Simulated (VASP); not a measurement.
# AgAu3 (I4/mmm) in VASP: further runs

One crystal, AgAu3, is run at these levels: PBEsol; tasks: single point.

All numbers are computed with VASP 6.6.1; they aren't measurements. Logs are shortened: lines on timing, memory, paths and dates and some standing lists are left out, and cuts for length are marked.

**1. The structure**

Symmetry: I4/mmm, No. 139, tetragonal system. Conventional cell: a = 4.105 Å, b = 4.105 Å, c = 8.309 Å, α = 90.00°, β = 90.00°, γ = 90.00°. Around Au (site symmetry 4/mmm) lie 4 Ag at 2.90 Å and 8 Au at 2.92 Å. Au (site symmetry -4m2) has 8 Au at 2.90 to 2.92 Å and 4 Ag at 2.92 Å as nearest neighbours. Ag (site symmetry 4/mmm) is surrounded by 12 Au at 2.90 to 2.92 Å.

The cell comes from a database or a generator and needn't be the stable form of this composition.

**2. Single point, PBEsol (volume scaled by 0.94)**

Input file INCAR:

```
PREC = Accurate
ENCUT = 520
EDIFF = 1E-6
ISMEAR = -1
SIGMA = 0.05
LREAL = False
LASPH = True
NELM = 60
ALGO = Fast
ISIF = 2
LWAVE = False
LCHARG = False
GGA = PS
NBANDS = 30
```

Input file KPOINTS:

```
regular mesh
0
Gamma
  9 9 9
```

Input file POSCAR:

```
AgAu3
1.0
   -2.0105798287      2.0105798287      4.0695853987
    2.0105798287     -2.0105798287      4.0695853987
    2.0105798287      2.0105798287     -4.0695853987
Au Ag
3 1
Direct
    0.5000000000      0.5000000000      0.0000000000
    0.2500000000      0.7500000000      0.5000000000
    0.7500000000      0.2500000000      0.5000000000
    0.0000000000      0.0000000000      0.0000000000
```

Potentials or basis: VASP PAW PBE potentials, release 64 (Au, Ag).

Command:

```console
$ cat potpaw_PBE.64/Au/POTCAR potpaw_PBE.64/Ag/POTCAR > POTCAR
$ mpirun -np 1 vasp_std > vasp.out
```

OUTCAR:

```text
PREC = Accurate
   ENCUT = 520
   EDIFF = 1E-6
   ISMEAR = -1
   LREAL = False
   LASPH = True
   NELM = 60
   ISIF = 2
   GGA = PS

 ion  position               nearest neighbor table
   1  0.500  0.500  0.000-   4 2.84   4 2.84   4 2.84   4 2.84   3 2.86   2 2.86   3 2.86   3 2.86
                             2 2.86   2 2.86   3 2.86   2 2.86
   2  0.250  0.750  0.500-   3 2.84   3 2.84   3 2.84   3 2.84   4 2.86   1 2.86   4 2.86   1 2.86
                             4 2.86   4 2.86   1 2.86   1 2.86
   3  0.750  0.250  0.500-   2 2.84   2 2.84   2 2.84   2 2.84   4 2.86   1 2.86   4 2.86   4 2.86
                             1 2.86   1 2.86   4 2.86   1 2.86
   4  0.000  0.000  0.000-   1 2.84   1 2.84   1 2.84   1 2.84   3 2.86   2 2.86   3 2.86   2 2.86
                             3 2.86   3 2.86   2 2.86   2 2.86

  LATTYP: Found a body centered tetragonal cell.
 ALAT       =     4.0211596574
 C/A-ratio  =     2.0240854606

  Lattice vectors:

 A1 = (  -2.0105798287,   2.0105798287,   4.0695853987)
 A2 = (   2.0105798287,  -2.0105798287,   4.0695853987)
 A3 = (   2.0105798287,   2.0105798287,  -4.0695853987)

Analysis of symmetry for initial positions (statically):
=====================================================================
 Subroutine PRICEL returns:
 Original cell was already a primitive cell.

 Routine SETGRP: Setting up the symmetry group for a
 body centered tetragonal supercell.

 Subroutine GETGRP returns: Found 16 space group operations
 (whereof 16 operations were pure point group operations)
 out of a pool of 16 trial point group operations.

The static configuration has the point symmetry D_4h.

Analysis of symmetry for dynamics (positions and initial velocities):
=====================================================================
 Subroutine PRICEL returns:
 Original cell was already a primitive cell.

 Routine SETGRP: Setting up the symmetry group for a
 body centered tetragonal supercell.

 Subroutine GETGRP returns: Found 16 space group operations
 (whereof 16 operations were pure point group operations)
 out of a pool of 16 trial point group operations.

The dynamic configuration has the point symmetry D_4h.

 Subroutine INISYM returns: Found 16 space group operations
 (whereof 16 operations are pure point group operations),
 and found     1 'primitive' translations

----------------------------------------------------------------------------------------

                                     Primitive cell

  volume of cell :      65.8041

  direct lattice vectors                    reciprocal lattice vectors
    -2.010579829  2.010579829  4.069585399     0.000000000  0.248684480  0.122862639
     2.010579829 -2.010579829  4.069585399     0.248684480  0.000000000  0.122862639
     2.010579829  2.010579829 -4.069585399     0.248684480  0.248684480  0.000000000

  length of vectors
     4.964512847  4.964512847  4.964512847     0.277379161  0.277379161  0.351692965

  position of ions in fractional coordinates (direct lattice)
     0.500000000  0.500000000  0.000000000
     0.250000000  0.750000000  0.500000000
     0.750000000  0.250000000  0.500000000
     0.000000000  0.000000000  0.000000000

  ion indices of the primitive-cell ions
   primitive index   ion index
                 1           1
                 2           2
                 3           3
                 4           4

----------------------------------------------------------------------------------------

 KPOINTS: regular mesh

Automatic generation of k-mesh.
 Grid dimensions read from file:
 generate k-points for:    9    9    9

 Generating k-lattice:

  Cartesian coordinates                     Fractional coordinates (reciprocal lattice)
     0.000000000  0.027631609  0.013651404     0.111111111  0.000000000 -0.000000000
     0.027631609  0.000000000  0.013651404     0.000000000  0.111111111 -0.000000000
     0.027631609  0.027631609  0.000000000     0.000000000  0.000000000  0.111111111

  Length of vectors
     0.030819907  0.030819907  0.039076996

  Shift w.r.t. Gamma in fractional coordinates (k-lattice)
     0.000000000  0.000000000  0.000000000

 Subroutine IBZKPT returns following result:
 ===========================================

 Found     75 irreducible k-points:

 Following reciprocal coordinates:
            Coordinates               Weight
  0.000000  0.000000  0.000000      1.000000
  0.111111  0.000000 -0.000000      8.000000
  0.222222 -0.000000  0.000000      8.000000
  0.333333 -0.000000  0.000000      8.000000
  0.444444 -0.000000  0.000000      8.000000
  0.111111  0.111111 -0.000000      8.000000
[... 16 lines left out ...]
 -0.333333  0.333333  0.000000      4.000000
  0.444444  0.444444  0.000000      8.000000
 [... further k-points ...]
   k-points           NKPTS =     75   k-points in BZ     NKDIM =     75   number of bands    NBANDS=     30
   number of dos      NEDOS =    301   number of ions     NIONS =      4
[... 49 lines left out ...]
  energy-cutoff  :      520.00
  volume of cell :       65.80
 maximum number of plane-waves:      1796
 NGX is ok and might be reduce to    40
   NGX = 19   NGY = 19   NGZ = 19

 number of electron      43.9999997 magnetization

 Free energy of the ion-electron system (eV)
  ---------------------------------------------------
  ext. energy  EPLUGINS =         0.00000000
  ---------------------------------------------------
  free energy    TOTEN  =       -15.24490986 eV

  energy without entropy =      -15.23762866  energy(sigma->0) =      -15.24126926

 E-fermi :   9.5149     XC(G=0): -12.9802

 val. band max:        9.4984079666   @ k =   0.3333   0.3333   0.0000
 cond. band min:       9.5223815973   @ k =  -0.2222  -0.4444   0.1111
 fundamental gap:      0.0239736307
 Fermi energy:         9.5149151416

 k-point     1 :       0.0000    0.0000    0.0000
  band No.  band energies     occupation
      1      -0.2205      2.00000
      2       2.3851      2.00000
      3       2.6702      2.00000
      4       3.3513      2.00000
      5       3.4945      2.00000
      6       4.2558      2.00000
[... 22 lines left out ...]
     29      16.6640      0.00000
     30      18.5823      0.00000

 k-point     2 :       0.1111    0.0000   -0.0000
  band No.  band energies     occupation
      1      -0.0404      2.00000
      2       2.4937      2.00000
      3       2.7629      2.00000
      4       3.3793      2.00000
      5       3.5045      2.00000
      6       3.9347      2.00000
[... 22 lines left out ...]
     29      17.1837      0.00000
     30      19.5984      0.00000

 k-point     3 :       0.2222   -0.0000    0.0000
  band No.  band energies     occupation
      1       0.4795      2.00000
      2       2.8032      2.00000
      3       3.0349      2.00000
      4       3.3229      2.00000
      5       3.5412      2.00000
      6       3.7557      2.00000
[... 22 lines left out ...]
     29      18.2289      0.00000
     30      19.3101      0.00000

 k-point     4 :       0.3333   -0.0000    0.0000
  band No.  band energies     occupation
      1       1.2678      2.00000
      2       3.2526      2.00000
      3       3.2955      2.00000
      4       3.4646      2.00000
      5       3.5244      2.00000
      6       3.6855      2.00000
[... 22 lines left out ...]
     29      18.6857      0.00000
     30      19.9092      0.00000

 k-point     5 :       0.4444   -0.0000    0.0000
  band No.  band energies     occupation
      1       2.1486      2.00000
      2       3.1184      2.00000
      3       3.5361      2.00000
      4       3.7115      2.00000
      5       3.7455      2.00000
      6       3.9395      2.00000
[... 22 lines left out ...]
     29      20.3523      0.00000
     30      21.2528      0.00000
[... 526 lines left out ...]
     29      20.2627      0.00000
     30      22.4150      0.00000

 k-point    22 :      -0.4444    0.3333   -0.0000
  band No.  band energies     occupation
      1       2.3573      2.00000
      2       2.4156      2.00000
      3       2.7794      2.00000
      4       3.5291      2.00000
      5       4.0956      2.00000
      6       4.1740      2.00000
[... 22 lines left out ...]
     29      20.2744      0.00000
     30      22.7281      0.00000

 k-point    23 :      -0.3333    0.3333    0.0000
  band No.  band energies     occupation
      1       1.9569      2.00000
      2       2.6398      2.00000
      3       2.8139      2.00000
      4       3.3008      2.00000
      5       4.0956      2.00000
      6       4.1486      2.00000
[... 22 lines left out ...]
     29      21.9301      0.00000
     30      23.3919      0.00000

 k-point    24 :       0.4444    0.4444    0.0000
  band No.  band energies     occupation
      1       2.1412      2.00000
      2       2.3210      2.00000
      3       3.2363      2.00000
      4       3.5753      2.00000
      5       4.1948      2.00000
      6       4.2175      2.00000
[... 22 lines left out ...]
     29      20.0621      0.00000
     30      20.5599      0.00000

 [... further k-points ...]
[... 5 lines left out ...]
  --------------------------------------------------------------------------------------
  -------------------------------------------------------------------------------------
  Total        1.7401429      1.7401429      1.7046199      0.0000000      0.0000000      0.0000000
  in kB       42.3684627     42.3684627     41.5035594      0.0000000      0.0000000      0.0000000
  external PRESSURE =      42.0801616 kB  Pullay stress =       0.0000000 kB

 VOLUME and BASIS-vectors are now :
 -----------------------------------------------------------------------------
  energy-cutoff  :      520.00
  volume of cell :       65.80
      direct lattice vectors                 reciprocal lattice vectors
    -2.010579829  2.010579829  4.069585399     0.000000000  0.248684480  0.122862639
     2.010579829 -2.010579829  4.069585399     0.248684480  0.000000000  0.122862639
     2.010579829  2.010579829 -4.069585399     0.248684480  0.248684480  0.000000000

 POSITION                                       TOTAL-FORCE (eV/Angst)
 -----------------------------------------------------------------------------------
      0.00000      0.00000      4.06959         0.000000     -0.000000      0.000000
      2.01058      0.00000      2.03479         0.000000     -0.000000      0.000000
      0.00000      2.01058      2.03479        -0.000000      0.000000     -0.000000
      0.00000      0.00000      0.00000         0.000000     -0.000000      0.000000
 -----------------------------------------------------------------------------------
    total drift:                               -0.000000     -0.000000      0.000000

  FREE ENERGIE OF THE ION-ELECTRON SYSTEM (eV)
  ---------------------------------------------------
  free  energy   TOTEN  =       -15.2449098568 eV

  energy  without entropy=      -15.2376286561  energy(sigma->0) =      -15.24126926
```

Run time: 3.2 min. Hardware: 1 thread of Intel Xeon Platinum 8488C (Sapphire Rapids), shared host; peak memory 0.33 GiB.

What came out:

```yaml
Free_energy: -15.2449 eV
Pressure: 4.2 GPa
Band_gap_on_the_k_mesh: none (metal or under the smearing width)
```

Stress tensor (GPa, compression positive):
```
4.24 0.00 0.00
0.00 4.24 0.00
0.00 0.00 4.15
```

Caveat: the PAW data sets were made with another functional, which shifts forces and pressure a little. Spin-orbit coupling is left out, which matters for the levels of Au.

**3. Single point, PBEsol (volume scaled by 0.96)**

Input file INCAR:

```
SYSTEM = AgAu3
PREC     = Accurate       ! precision mode
ENCUT    = 520            ! plane-wave cutoff, eV
EDIFF    = 1E-6           ! SCF threshold, eV
ISMEAR   = -1             ! smearing method
SIGMA    = 0.05           ! smearing width, eV
LREAL    = .FALSE.        ! projectors in reciprocal space
LASPH    = .TRUE.         ! aspherical terms in the spheres
NELM     = 80             ! most SCF steps
ALGO     = Fast           ! electronic algorithm
ISIF     = 2              ! what is computed and relaxed
LWAVE    = .FALSE.        ! write WAVECAR
LCHARG   = .TRUE.         ! write CHGCAR
GGA      = PS             ! functional
LELF     = .TRUE.         ! ELF
LVHAR    = .TRUE.       
NBANDS   = 30             ! bands
```

Input file KPOINTS:

```
Automatic mesh
0
G
  9 9 9
  0 0 0
```

Input file POSCAR:

```
AgAu3
1.0
   -2.0247393081      2.0247393081      4.0982453950
    2.0247393081     -2.0247393081      4.0982453950
    2.0247393081      2.0247393081     -4.0982453950
Au Ag
3 1
Direct
    0.5000000000      0.5000000000      0.0000000000
    0.2500000000      0.7500000000      0.5000000000
    0.7500000000      0.2500000000      0.5000000000
    0.0000000000      0.0000000000      0.0000000000
```

Potentials or basis: VASP PAW PBE potentials, release 64 (Au, Ag).

Command:

```console
$ cat potpaw_PBE.64/Au/POTCAR potpaw_PBE.64/Ag/POTCAR > POTCAR
$ mpirun -np 1 vasp_std > vasp.out
```

Run time: 3.1 min. Hardware: 1 thread of Intel Xeon Platinum 8488C (Sapphire Rapids), shared host; peak memory 0.33 GiB.

The run converged. Its results:

```
Free energy            : -15.2664 eV
Pressure               : 0.5 GPa
Band gap on the k mesh : none (metal or under the smearing width)
```

Stress tensor (GPa, compression positive):
```
0.57 0.00 0.00
0.00 0.57 0.00
0.00 0.00 0.41
```

Levels at points of the mesh, in eV from the Fermi level:
```csv
k point,band 20,band 21,band 22,band 23,band 24,band 25
"(0.00, 0.00, 0.00)",-1.83,-1.50,1.02,5.05,5.08,6.06
```

Caveat: the PAW data sets were made with another functional, which shifts forces and pressure a little.

**4. Single point, PBEsol (volume scaled by 0.98)**

Input file INCAR:

```
PREC = Accurate ; ENCUT = 520
EDIFF = 1E-6 ; ISMEAR = -1
SIGMA = 0.05 ; LREAL = False
LASPH = True ; NELM = 60
ALGO = Fast ; ISIF = 2
LWAVE = False ; LCHARG = False
GGA = PS ; NBANDS = 30
```

Input file KPOINTS:

```
regular mesh
0
Gamma
  9 9 9
```

Input file POSCAR:

```
AgAu3
1.0
   -2.0387034687      2.0387034687      4.1265100495
    2.0387034687     -2.0387034687      4.1265100495
    2.0387034687      2.0387034687     -4.1265100495
Au Ag
3 1
Direct
    0.5000000000      0.5000000000      0.0000000000
    0.2500000000      0.7500000000      0.5000000000
    0.7500000000      0.2500000000      0.5000000000
    0.0000000000      0.0000000000      0.0000000000
```

Command:

```console
$ cat potpaw_PBE.64/Au/POTCAR potpaw_PBE.64/Ag/POTCAR > POTCAR
$ mpirun -np 1 vasp_std > vasp.out
```

It took 2.8 min on 1 thread of Intel Xeon Platinum 8488C (Sapphire Rapids), shared host; peak memory 0.33 GiB.

The run converged. Its results:

```
Free energy            : -15.2577 eV
Pressure               : -2.7 GPa
Band gap on the k mesh : none (metal or under the smearing width)
```

Stress tensor (GPa, compression positive):
```
-2.61  0.00  0.00
 0.00 -2.61  0.00
 0.00  0.00 -2.84
```

Levels at points of the mesh, in eV from the Fermi level:
| k point | band 18 | band 19 | band 20 | band 21 | band 22 | band 23 | band 24 | band 25 | band 26 | band 27 |
| --- | --- | --- | --- | --- | --- | --- | --- | --- | --- | --- |
| (0.00, 0.00, 0.00) | -2.03 | -1.82 | -1.82 | -1.50 | 1.08 | 4.93 | 4.96 | 6.00 | 6.00 | 6.49 |

Caveat: the PAW data sets were made with another functional, which shifts forces and pressure a little. Spin-orbit coupling is left out, which matters for the levels of Au.

**5. Single point, PBEsol**

Input file INCAR:

```
SYSTEM = AgAu3
  ALGO = Fast
  EDIFF = 1E-6
  ENCUT = 520
  GGA = PS
  ISIF = 2
  ISMEAR = -1
  LASPH = .TRUE.
  LCHARG = .FALSE.
  LREAL = .FALSE.
  LWAVE = .FALSE.
  NBANDS = 30
  NELM = 100
  PREC = Accurate
  SIGMA = 0.05
```

Input file KPOINTS:

```
k-points
0
G
  9 9 9
  0 0 0
```

Input file POSCAR:

```
AgAu3
1.0
   -2.0524789100      2.0524789100      4.1543927200
    2.0524789100     -2.0524789100      4.1543927200
    2.0524789100      2.0524789100     -4.1543927200
Au Ag
3 1
Direct
    0.5000000000      0.5000000000      0.0000000000
    0.2500000000      0.7500000000      0.5000000000
    0.7500000000      0.2500000000      0.5000000000
    0.0000000000      0.0000000000      0.0000000000
```

Command:

```console
$ cat potpaw_PBE.64/Au/POTCAR potpaw_PBE.64/Ag/POTCAR > POTCAR
$ mpirun -np 1 vasp_std > vasp.out
```

Wall time 2.8 min (1 thread of Intel Xeon Platinum 8488C (Sapphire Rapids), shared host); peak memory 0.33 GiB.

It converged, with:

```
Free energy            : -15.2229 eV
Pressure               : -5.5 GPa
Band gap on the k mesh : none (metal or under the smearing width)
```

Stress tensor (GPa, compression positive):
```
-5.37  0.00  0.00
 0.00 -5.37  0.00
 0.00  0.00 -5.66
```

Levels at points of the mesh, in eV from the Fermi level:
```
           k point  band 18  band 19  band 20  band 21  band 22  band 23  band 24  band 25  band 26  band 27
(0.00, 0.00, 0.00)    -2.02    -1.81    -1.81    -1.49     1.14     4.82     4.84     5.94     5.94     6.42
```

Caveat: the PAW data sets were made with another functional, which shifts forces and pressure a little. The run has no spin-orbit coupling, so splittings on Au are missing.

**6. Single point, PBEsol (volume scaled by 1.02)**

Input file INCAR:

```
  ALGO = Fast
  EDIFF = 1E-6
  ENCUT = 520
  GGA = PS
  ISIF = 2
  ISMEAR = -1
  LASPH = True
  LCHARG = False
  LREAL = False
  LWAVE = False
  NBANDS = 30
  NELM = 100
  PREC = Accurate
  SIGMA = 0.05
```

Input file KPOINTS:

```
k-points
0
Gamma
  9 9 9
```

Input file POSCAR:

```
AgAu3
1.0
   -2.0660718817      2.0660718817      4.1819060564
    2.0660718817     -2.0660718817      4.1819060564
    2.0660718817      2.0660718817     -4.1819060564
Au Ag
3 1
Direct
    0.5000000000      0.5000000000      0.0000000000
    0.2500000000      0.7500000000      0.5000000000
    0.7500000000      0.2500000000      0.5000000000
    0.0000000000      0.0000000000      0.0000000000
```

Potentials or basis: VASP PAW PBE potentials, release 64 (Au, Ag).

Command:

```console
$ cat potpaw_PBE.64/Au/POTCAR potpaw_PBE.64/Ag/POTCAR > POTCAR
$ mpirun -np 1 vasp_std > vasp.out
```

Wall time 2.9 min (1 thread of Intel Xeon Platinum 8488C (Sapphire Rapids), shared host); peak memory 0.33 GiB.

It converged, with:

| Property | Result |
| --- | --- |
| Free energy | -15.1655 eV |
| Pressure | -7.9 GPa |
| Band gap on the k mesh | none (metal or under the smearing width) |

Stress tensor (GPa, compression positive):
```
-7.76  0.00  0.00
 0.00 -7.76  0.00
 0.00  0.00 -8.10
```

Levels at points of the mesh, in eV from the Fermi level:
```
           k point  band 19  band 20  band 21  band 22  band 23  band 24  band 25  band 26
(0.00, 0.00, 0.00)    -1.80    -1.80    -1.49     1.19     4.71     4.72     5.89     5.89
```

Caveat: the PAW data sets were made with another functional, which shifts forces and pressure a little. Spin-orbit coupling is left out, which matters for the levels of Au.

**7. Summary**

| cell | gap on the mesh (eV) | pressure (GPa) |
| --- | --- | --- |
| volume scaled by 0.94 | none | 4.2 |
| volume scaled by 0.96 | none | 0.5 |
| volume scaled by 0.98 | none | -2.7 |
| as given | none | -5.5 |
| volume scaled by 1.02 | none | -7.9 |

Alike in all rows: task single point; level PBEsol; potentials or basis VASP PAW PBE potentials, release 64 (Au, Ag); no spin polarisation; k mesh 9 × 9 × 9; cutoff (eV) 520; smearing fermi-dirac 0.05 eV.

Caveats: the PAW data sets were made with another functional, which shifts forces and pressure a little.

Total energies depend on the potentials used, so only differences within one code and one set of settings carry meaning.
